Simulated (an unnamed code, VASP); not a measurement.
# ZnS2 in two plane-wave programs

Aim: how closely do two programs agree when they are given the same cell, functional and k mesh? The cell is taken from a series of runs on this material, whose earlier steps may have relaxed, scaled, displaced or heated it; both programs get it as it stands.

Main program and level: unnamed code; plane waves, with VASP 6.6.1 beside it; LDA.

**1. The structure**

It takes space group Pa-3 (No. 205, cubic). The conventional cell has a = 5.827 Å, b = 5.827 Å, c = 5.827 Å, α = 90.00°, β = 90.00°, γ = 90.00°. Zn has 6 S at 2.47 Å nearest. Nearest to S lie 1 S at 2.07 Å and 3 Zn at 2.47 Å. Farther neighbours and most contacts between anions are not listed.

**2. The unnamed code: single point, LDA, pair 1**

The unnamed code runs on its default PAW (the set named soft_2) files.

With cell and atoms fixed, the geometry can't cause a difference; cores, projectors, grids and the points listed under the comparison can.

input.yaml reads:

```yaml
crystal:
  lattice:
    - [5.8274395015, 0.0, 0.0]
    - [0.0, 5.8274395015, 0.0]
    - [0.0, 0.0, 5.8274395015]
  atoms:
    - { symbol: Zn, position: [0.5, 0.5, 0.0] }
    - { symbol: Zn, position: [0.5, 0.0, 0.5] }
    - { symbol: Zn, position: [0.0, 0.5, 0.5] }
    - { symbol: Zn, position: [0.0, 0.0, 0.0] }
    - { symbol: S, position: [0.1024092408, 0.8975907592, 0.3975907592] }
    - { symbol: S, position: [0.8975907592, 0.3975907592, 0.1024092408] }
    - { symbol: S, position: [0.3975907592, 0.1024092408, 0.8975907592] }
    - { symbol: S, position: [0.6024092408, 0.6024092408, 0.6024092408] }
    - { symbol: S, position: [0.8975907592, 0.1024092408, 0.6024092408] }
    - { symbol: S, position: [0.1024092408, 0.6024092408, 0.8975907592] }
    - { symbol: S, position: [0.6024092408, 0.8975907592, 0.1024092408] }
    - { symbol: S, position: [0.3975907592, 0.3975907592, 0.3975907592] }
kpoints:
  mp_grid: { grid: [4, 4, 4] }
  band_path:
    path:
      - [[0.0, 0.0, 0.0], [0.0, 0.5, 0.0], [0.5, 0.5, 0.0], [0.0, 0.0, 0.0], [0.5, 0.5, 0.5], [0.0, 0.5, 0.0]]
      - [[0.5, 0.5, 0.5], [0.5, 0.5, 0.0], [0.5, 0.0, 0.0]]
    npoints: 10
hamiltonian:
  xc: lda
scf:
  occupations: { method: fermi_dirac, width: 0.02 }
  n_extra_bands: 8
output:
  eigenvalues: true
  forces: true
  stress: true
```

Launch:

```console
$ dft run input.yaml --threads 24 --pin off --max-ram 82944MiB --backend cuda --events-out ev --progress --plain --runs-dir out --devices 1 --max-vram 78GiB
```

Numbers of over 12 decimals in the logs are rounded to 6 here.

The program printed:

```text
scf.n_extra_bands = 8 over 48 filled bands (N_el = 96.0): the run solves 56 bands
GPUs: using 1 of 1 available (devices: 1).
Engine: dft, aarch64-unknown-linux-gnu
Pseudopotentials: kind: paw
Pseudopotential: Zn, paw, valence charge 12, recommended cutoff 420 eV (normal), Zn.paw
Pseudopotential: S, paw, valence charge 6, recommended cutoff 420 eV (normal), S.paw
Functional definition: SPW92
  exchange = slater_x
  correlation = pw_c
device memory: the entry about to start is reckoned to put 13.4 GiB on a device that reports 159.6 GiB free (of which the cap on the GPU budget leaves the run 78.0 GiB)
GPU FFT provider: cuFFT
GPU libraries: cuBLAS 13.8.1, cuFFT 12.4.0, cuSOLVER 12.3.2
GPU matrix products: emulated (plane waves: as basis.precision tells), large ones in fixed point in workspaces of 1.00 GiB
Crystal: 12 atoms, lattice volume = 197.894 Å³
Basis set: ecut = 420 eV, 3887 PW (Γ)
Bands: 56, of which v1, the nominal top of the filled ones, is band 48 counted from 1 (47 counted from 0)
Symmetry: 24 space group operations
Space group: Pa-3 (ITA 205), of the structure as read, at distance tolerance 5.8e-5 Å
k-points: 11 of 64
Non-local potential: Zn, projectors of the file, l = 0: 2, l = 1: 2, l = 2: 3, l = 3: 1
Non-local potential: S, projectors of the file, l = 0: 2, l = 1: 2, l = 2: 2
PAW form: soft (Blöchl's): semilocal exchange-correlation on the pseudo side does not see the compensation charge
PAW frozen core: Zn, regenerated for the run's functional, and the local potential with it (the file was generated under x = pbe(κ = 0.804, μ = 0.219515), c = pbe(β = 0.066725))
PAW frozen core: S, regenerated for the run's functional, and the local potential with it (the file was generated under x = pbe(κ = 0.804, μ = 0.219515), c = pbe(β = 0.066725))
PAW one-centre angular grid: Zn, 590 points (default); XC on 64 Gauss nodes
PAW one-centre angular grid: S, 110 points (default); XC on 64 Gauss nodes
Initial density: superposition of atomic densities (neutral atoms: chi_scale 0, normalization atom), corrected by the library's trained network
Initial wavefunctions: pseudopotential atomic-orbital guess
GPU buffer pool allocated for 64000 grid points (all kernels)
GPU transforms: local potential and band sums: pruned to the plane-wave sphere, on 40×40×40
Functional: x = slater, c = lda
SCF iter   1: F=—  HF=-19946.633333 eV  |F-HF|=—  |Δ(HF+E_count)|=         —  Δρ=7.13e-3  dr2=7.88e-2  ethr=1.77e-3  ⟨swp⟩=9.4  Hψ=2822  notcnv=0
preconditioner: auto → Resta (q_TF=auto, 2.418 Å⁻¹)  ε∞=8.3  [insulator: Δε(μ)=1.210 eV  Ē_g=9.554 eV  σ=0.020 eV  W_gap=1.00  n_scr=56 (ndim 8)  ℏωp=25.9 eV  f_vac=0.000  D(μ)=0.00/eV (n_scr^D=0)  ε∞_Penn≈8.3]
SCF iter   2: F=—  HF=-19946.615075 eV  |F-HF|=—  |Δ(HF+E_count)|=   1.83e-2  Δρ=3.60e-3  dr2=2.38e-2  ethr=8.20e-5  ⟨swp⟩=2.9  Hψ=1235  notcnv=0  defer=40
SCF iter   3: F=—  HF=-19946.610985 eV  |F-HF|=—  |Δ(HF+E_count)|=   4.09e-3  Δρ=2.25e-3  dr2=4.87e-3  ethr=2.48e-5  ⟨swp⟩=2.2  Hψ=1087  notcnv=0  defer=41
SCF iter   4: F=—  HF=-19946.607883 eV  |F-HF|=—  |Δ(HF+E_count)|=   3.10e-3  Δρ=3.61e-4  dr2=1.54e-4  ethr=5.07e-6  ⟨swp⟩=2.0  Hψ=1057  notcnv=0  defer=41
SCF iter   5: F=—  HF=-19946.607856 eV  |F-HF|=—  |Δ(HF+E_count)|=   2.73e-5  Δρ=6.99e-5  dr2=9.57e-6  ethr=1.61e-7  ⟨swp⟩=2.4  Hψ=1078  notcnv=0  defer=41
SCF iter   6: F=—  HF=-19946.607891 eV  |F-HF|=—  |Δ(HF+E_count)|=   3.45e-5  Δρ=2.14e-5  dr2=7.97e-7  ethr=9.96e-9  ⟨swp⟩=2.5  Hψ=1073  notcnv=0  defer=41
SCF iter   7: F=-19946.607891 eV  HF=-19946.607891 eV  |F-HF|=4.61e-9  |Δ(HF+E_count)|=   2.06e-7  Δρ=3.78e-6  dr2=2.16e-8  ethr=1.04e-10  ⟨swp⟩=9.2  Hψ=2653  notcnv=0
SCF 1 converged in 7 iterations: F = -19946.607891 eV  dr2 = 2.16e-8
  greatest PAW one-centre occupation: 0.988 electrons in one spin orbital (limit 2), on the Zn atom at site 3 (counted from 0), in its partial waves of l = 2
device memory: the entry about to start is reckoned to put 8.8 GiB on a device that reports 182.5 GiB free (of which the cap on the GPU budget leaves the run 78.0 GiB)
NSCF: frozen V_eff on 72 k-points, pencils in batches of 32, up to order 248
SCF converged after 7 iterations
Free energy (F): -19946.607891 eV
Harris-Foulkes:  -19946.607891 eV  (|F-HF|=4.61e-9)
Internal energy: -19946.607891 eV  (E = F + TS)
E sigma→0 (E₀):  -19946.607891 eV
Fermi energy:    9.435112 eV
--- Per-component energies (eV) ---
  E_band       = 183.793357
  E_kinetic    = 1392.414170
  E_local      = -8001.480941  (includes V_loc(G=0)·N_el)
  E_nonlocal   = 2711.559488
  E_hartree    = 3324.660481
  E_xc         = -1315.016963
  E_vxc        = -920.067711  (∫ρ·V_xc dr)
  E_paw        = -11582.294554  (= ΣΔE_a)
  E_vpaw       = -1647.947155  (= ΣTr[D̂ρ^β])
  E_aug_tail   = -0.001525  (compensation charges beyond the density's cutoff)
  E_ewald      = -6483.902193
  E_core_change = 7.454146  (= ΣΔE_core)
  E_smearing   = -0.000000  (= −TS)
  E_closure    = -0.000000  (closes the sum)
  Σ components = -19946.607891   (vs F -19946.607891, Δ=0.00e0)
--- Forces (eV/Å), atoms counted from 1 ---
  atom   1  Zn     0.00000000    -0.00000000     0.00000000
  atom   2  Zn     0.00000000    -0.00000000     0.00000000
  atom   3  Zn     0.00000000    -0.00000000     0.00000000
  atom   4  Zn     0.00000000    -0.00000000     0.00000000
  atom   5  S     -0.00683034     0.00683034     0.00683034
  atom   6  S      0.00683034     0.00683034    -0.00683034
  atom   7  S      0.00683034    -0.00683034     0.00683034
  atom   8  S     -0.00683034    -0.00683034    -0.00683034
  atom   9  S      0.00683034    -0.00683034    -0.00683034
  atom  10  S     -0.00683034    -0.00683034     0.00683034
  atom  11  S     -0.00683034     0.00683034    -0.00683034
  atom  12  S      0.00683034     0.00683034     0.00683034
  max |Σ_I F_I| component: 2.08e-17 eV/Å
--- Stress (GPa, compression-positive) ---
        0.010050       0.000000       0.000000
        0.000000       0.010050       0.000000
        0.000000       0.000000       0.010050
  P = ⅓ Tr σ = 0.0101 GPa (0.101 kbar)
--- Band table (eV; the first three rows and the last of 11) ---
  k-point 0: bands = [... 44 lower, 8.0134, 8.0134, 8.8245, 8.8245, 10.1513, 11.3669, 11.5533, 11.5533, ... 4 higher]
  k-point 1: bands = [... 44 lower, 7.7235, 7.8339, 8.2538, 8.7736, 10.4621, 10.5749, 11.1083, 11.2104, ... 4 higher]
  k-point 2: bands = [... 44 lower, 6.9645, 6.9645, 8.5814, 8.5814, 10.5551, 10.5551, 10.6071, 10.6071, ... 4 higher]
  k-point 10: bands = [... 44 lower, 6.2171, 6.2171, 6.2171, 6.2171, 10.5429, 10.5429, 10.5429, 10.5429, ... 4 higher]
```

Elapsed: 1.3 s, on 1 × NVIDIA GB200 (shared by up to 2 runs) with 24 threads of Arm Neoverse V2, shared host; peak memory 1 GiB.

**3. VASP: single point, LDA, pair 1**

The same cell, functional (in two slightly different forms), mesh and smearing now go to VASP, with its own data sets.

Lines of VASP's logs that name or quote its potential files are left out.

INCAR reads:

```
SYSTEM = ZnS2
PREC = Accurate
ENCUT = 500
EDIFF = 1E-06
NELM = 120
ISMEAR = -1
SIGMA = 0.02
LREAL = .FALSE.
ALGO = Normal
GGA = PW92
NBANDS = 60
LORBIT = 11
LWAVE = .FALSE.
LCHARG = .FALSE.
ISIF = 2
LASPH = .TRUE.
GGA_COMPAT = .FALSE.
EFERMI = MIDGAP
KPAR = 2
```

POSCAR reads:

```
ZnS2
1.0
    5.8274395015      0.0000000000      0.0000000000
    0.0000000000      5.8274395015      0.0000000000
    0.0000000000      0.0000000000      5.8274395015
Zn S
4 8
Direct
    0.5000000000      0.5000000000      1.0000000000
    0.5000000000      1.0000000000      0.5000000000
    1.0000000000      0.5000000000      0.5000000000
    1.0000000000      1.0000000000      1.0000000000
    0.1024092408      0.8975907592      0.3975907592
    0.8975907592      0.3975907592      0.1024092408
    0.3975907592      0.1024092408      0.8975907592
    0.6024092408      0.6024092408      0.6024092408
    0.8975907592      0.1024092408      0.6024092408
    0.1024092408      0.6024092408      0.8975907592
    0.6024092408      0.8975907592      0.1024092408
    0.3975907592      0.3975907592      0.3975907592
```

KPOINTS reads:

```
Automatic mesh
0
Gamma
4 4 4
0 0 0
```

PAW data sets: Zn and S (LDA family, release 64).

Launch:

```console
$ mpirun -np 2 vasp_std
```

The program printed:

```text
[banner, memory and clock lines left out]
running    2 mpi-ranks, on    1 nodes
 distrk:  each k-point on    1 cores,    2 groups
 distr:  one band on    1 cores,    1 groups

 POSCAR found type information on POSCAR ZnS
 POSCAR found :  2 types and      12 ions
|                                                                             |
|               ----> ADVICE to this user running VASP <----                  |
|                                                                             |
|     You enforced a specific xc type in the INCAR file but a different       |
|     [... a line on the potential file left out ...]
|     I HOPE YOU KNOW WHAT YOU ARE DOING!                                     |
|                                                                             |

 LDA part: xc-table for (Slater(with rela. corr.)+PW92), standard interpolation
 POSCAR, INCAR and KPOINTS ok, starting setup
 FFT: planning ... GRIDC
 FFT: planning ... GRID_SOFT
 FFT: planning ... GRID
 WAVECAR not read
 entering main loop
       N       E                     dE             d eps       ncg     rms          rms(c)
DAV:   1     0.876684121683E+03    0.87668E+03   -0.41868E+04  1320   0.182E+03
DAV:   2     0.883065311663E+02   -0.78838E+03   -0.75271E+03  1320   0.446E+02
DAV:   3    -0.441472503955E+02   -0.13245E+03   -0.12666E+03  1516   0.165E+02
DAV:   4    -0.515998476611E+02   -0.74526E+01   -0.73480E+01  1584   0.395E+01
DAV:   5    -0.517991615391E+02   -0.19931E+00   -0.19894E+00  1552   0.657E+00    0.259E+01
DAV:   6    -0.505079368312E+02    0.12912E+01   -0.25843E+00  1828   0.343E+01    0.165E+01
DAV:   7    -0.504116800509E+02    0.96257E-01   -0.28477E+00  1544   0.659E+00    0.318E+00
DAV:   8    -0.503712668957E+02    0.40413E-01   -0.16231E-01  1664   0.352E+00    0.101E+00
DAV:   9    -0.503623905027E+02    0.88764E-02   -0.76391E-02  1760   0.245E+00    0.229E-01
DAV:  10    -0.503620308019E+02    0.35970E-03   -0.65969E-03  1772   0.124E+00    0.911E-02
DAV:  11    -0.503620702657E+02   -0.39464E-04   -0.11420E-03  1708   0.231E-01    0.456E-02
DAV:  12    -0.503620597256E+02    0.10540E-04   -0.11714E-04  1872   0.157E-01    0.159E-02
DAV:  13    -0.503620669529E+02   -0.72273E-05   -0.69011E-05  1496   0.399E-02    0.116E-02
DAV:  14    -0.503620658544E+02    0.10986E-05   -0.11599E-05  1660   0.531E-02    0.527E-03
DAV:  15    -0.503620657730E+02    0.81409E-07   -0.21612E-06   880   0.147E-02
   1 F= -.50362066E+02 E0= -.50362066E+02  d E =-.288408E-14
```

Hardware: 2 MPI ranks of AMD EPYC 7R43 (Zen 3), shared host.

OUTCAR, selected parts (step 3):

```text
ion  position               nearest neighbor table
   1  0.500  0.500  0.000-   6 2.47   7 2.47   8 2.47  10 2.47  11 2.47  12 2.47
   2  0.500  0.000  0.500-   5 2.47   7 2.47   8 2.47   9 2.47  11 2.47  12 2.47
   3  0.000  0.500  0.500-   5 2.47   6 2.47   8 2.47   9 2.47  10 2.47  12 2.47
   4  0.000  0.000  0.000-   5 2.47   6 2.47   7 2.47   9 2.47  10 2.47  11 2.47
   5  0.102  0.898  0.398-   9 2.07   3 2.47   4 2.47   2 2.47
   6  0.898  0.398  0.102-  10 2.07   3 2.47   4 2.47   1 2.47
   7  0.398  0.102  0.898-  11 2.07   2 2.47   4 2.47   1 2.47
   8  0.602  0.602  0.602-  12 2.07   2 2.47   3 2.47   1 2.47
   9  0.898  0.102  0.602-   5 2.07   3 2.47   4 2.47   2 2.47
  10  0.102  0.602  0.898-   6 2.07   3 2.47   4 2.47   1 2.47
  11  0.602  0.898  0.102-   7 2.07   2 2.47   4 2.47   1 2.47
  12  0.398  0.398  0.398-   8 2.07   2 2.47   3 2.47   1 2.47

  LATTYP: Found a simple cubic cell.
 ALAT       =     5.8274395015

 Subroutine GETGRP returns: Found 24 space group operations
 (whereof  6 operations were pure point group operations)

The static configuration has the point symmetry S_6 .
 The point group associated with its full space group is T_h .

 Found     11 irreducible k-points:

   k-points           NKPTS =     11   k-points in BZ     NKDIM =     11   number of bands    NBANDS=     60

   dimension x,y,z NGX =    42 NGY =   42 NGZ =   42
   dimension x,y,z NGXF=    84 NGYF=   84 NGZF=   84

   ENCUT  =  500.0 eV  36.75 Ry    6.06 a.u.  10.62 10.62 10.62*2*pi/ulx,y,z

   NELECT =      96.0000    total number of electrons

 k-points in reciprocal lattice and weights: Automatic mesh
   0.00000000  0.00000000  0.00000000       0.016
   0.25000000  0.00000000  0.00000000       0.094
   0.50000000  0.00000000  0.00000000       0.047
   0.25000000  0.25000000  0.00000000       0.188
   0.50000000  0.25000000  0.00000000       0.094
  -0.25000000  0.50000000  0.00000000       0.094
   0.50000000  0.50000000  0.00000000       0.047
   0.25000000  0.25000000  0.25000000       0.125
   0.50000000  0.25000000  0.25000000       0.188
   0.50000000  0.50000000  0.25000000       0.094
   0.50000000  0.50000000  0.50000000       0.016

 average (electrostatic) potential at core
       1 -34.9008       2 -34.9008       3 -34.9008       4 -34.9008       5 -87.3302
       6 -87.3302       7 -87.3302       8 -87.3302       9 -87.3302      10 -87.3302
      11 -87.3302      12 -87.3302

 E-fermi :   6.1349

 k-point     1 :       0.0000    0.0000    0.0000
  band No.  band energies     occupation
    ...
     44       4.6848      2.00000
     45       4.6848      2.00000
     46       4.6848      2.00000
     47       5.4957      2.00000
     48       5.4957      2.00000
     49       6.8519      0.00000
     50       8.0567      0.00000
     51       8.2655      0.00000
     52       8.2655      0.00000
     53       8.2655      0.00000
    ...

 k-point     2 :       0.2500    0.0000    0.0000
  band No.  band energies     occupation
    ...
     44       4.3254      2.00000
     45       4.3960      2.00000
     46       4.5073      2.00000
     47       4.9271      2.00000
     48       5.4459      2.00000
     49       7.1642      0.00000
     50       7.2779      0.00000
     51       7.8179      0.00000
     52       7.9203      0.00000
     53       8.7368      0.00000
    ...

 k-point     3 :       0.5000    0.0000    0.0000
  band No.  band energies     occupation
    ...
     44       3.3502      2.00000
     45       3.6410      2.00000
     46       3.6410      2.00000
     47       5.2556      2.00000
     48       5.2556      2.00000
     49       7.2612      0.00000
     50       7.2612      0.00000
     51       7.3137      0.00000
     52       7.3137      0.00000
     53       8.9361      0.00000
    ...

  Total       -0.1479938     -0.1479938     -0.1479938      0.0000000      0.0000000      0.0000000
  in kB       -1.1981768     -1.1981768     -1.1981768      0.0000000      0.0000000      0.0000000
  external PRESSURE =      -1.1981768 kB  Pullay stress =       0.0000000 kB

  energy-cutoff  :      500.00
  volume of cell :      197.89
      direct lattice vectors                 reciprocal lattice vectors
     5.827439501  0.000000000  0.000000000     0.171601953  0.000000000  0.000000000
     0.000000000  5.827439501  0.000000000     0.000000000  0.171601953  0.000000000
     0.000000000  0.000000000  5.827439501     0.000000000  0.000000000  0.171601953

 POSITION                                       TOTAL-FORCE (eV/Angst)
 -----------------------------------------------------------------------------------
      2.91372      2.91372      0.00000        -0.000000      0.000000     -0.000000
      2.91372      0.00000      2.91372        -0.000000      0.000000     -0.000000
      0.00000      2.91372      2.91372        -0.000000      0.000000     -0.000000
      0.00000      0.00000      0.00000        -0.000000      0.000000     -0.000000
      0.59678      5.23066      2.31694        -0.082386      0.082386      0.082386
      5.23066      2.31694      0.59678         0.082386      0.082386     -0.082386
      2.31694      0.59678      5.23066         0.082386     -0.082386      0.082386
      3.51050      3.51050      3.51050        -0.082386     -0.082386     -0.082386
      5.23066      0.59678      3.51050         0.082386     -0.082386     -0.082386
      0.59678      3.51050      5.23066        -0.082386     -0.082386      0.082386
      3.51050      5.23066      0.59678        -0.082386      0.082386     -0.082386
      2.31694      2.31694      2.31694         0.082386      0.082386      0.082386
 -----------------------------------------------------------------------------------
    total drift:                                0.000000      0.000000     -0.000000

  FREE ENERGIE OF THE ION-ELECTRON SYSTEM (eV)
  ---------------------------------------------------
  free  energy   TOTEN  =       -50.3620657730 eV

  energy  without entropy=      -50.3620657730  energy(sigma->0) =      -50.36206577

 total charge
# of ion       s       p       d       tot
------------------------------------------
    1        0.499   0.460   9.825  10.784
    2        0.499   0.460   9.825  10.784
    3        0.499   0.460   9.825  10.784
    4        0.499   0.460   9.825  10.784
    5        1.347   2.335   0.000   3.682
    6        1.347   2.335   0.000   3.682
    7        1.347   2.335   0.000   3.682
    8        1.347   2.335   0.000   3.682
    9        1.347   2.335   0.000   3.682
   10        1.347   2.335   0.000   3.682
   11        1.347   2.335   0.000   3.682
   12        1.347   2.335   0.000   3.682
--------------------------------------------------
tot         12.768  20.522  39.301  72.591

[... 3 further parts left out ...]
```

The run ends at a pressure of -0.12 GPa, with forces up to 0.14 eV/Å.

**4. Side by side**

Known differences besides the potentials themselves: the cutoff is 420 eV in the unnamed code and 500 eV in VASP; VASP's log shows a relativistic correction to its local exchange, the unnamed code's none. Total energies have different zeros and are not compared.

The two programs side by side:

| quantity | unnamed code | VASP | difference |
| --- | --- | --- | --- |
| pressure (GPa) | 0.01 | -0.12 | +0.13 |
| gap on the k mesh (eV) | 1.245 | 1.278 | -0.034 |

Forces on 7 of the 12 atoms, those with the largest forces and the largest differences (eV/Å; atoms numbered as in POSCAR):

| atom | unnamed code x, y, z | VASP x, y, z |
| --- | --- | --- |
| S5 | -0.007, 0.007, 0.007 | -0.082, 0.082, 0.082 |
| S6 | 0.007, 0.007, -0.007 | 0.082, 0.082, -0.082 |
| S7 | 0.007, -0.007, 0.007 | 0.082, -0.082, 0.082 |
| S8 | -0.007, -0.007, -0.007 | -0.082, -0.082, -0.082 |
| S10 | -0.007, -0.007, 0.007 | -0.082, -0.082, 0.082 |
| S11 | -0.007, 0.007, -0.007 | -0.082, 0.082, -0.082 |
| S12 | 0.007, 0.007, 0.007 | 0.082, 0.082, 0.082 |

The forces differ by 62 meV/Å r.m.s., where the r.m.s. force is 0.006 eV/Å in the unnamed code and 0.067 eV/Å in VASP: the atoms lie near their places of rest in the unnamed code, so a percentage would say little (all taken over all components). A gap on the mesh is an upper bound, since the band edges may lie between its points.

[end of part 1 of 2]

[Lines on the potential files, build, host, timing and source positions are cut from VASP's logs without a mark.]

[Logs are printed without paths, hosts, clocks, repeated set-up lines and the standing remarks that a program may print on its own settings, such as how far it seeks lower states.]

[Hosts, paths, dates, database ids (printed as entryN), source tags and the programs' standing remarks are cut or masked in the printed files.]

[VASP runs that did not converge can be left out without a line of their own.]
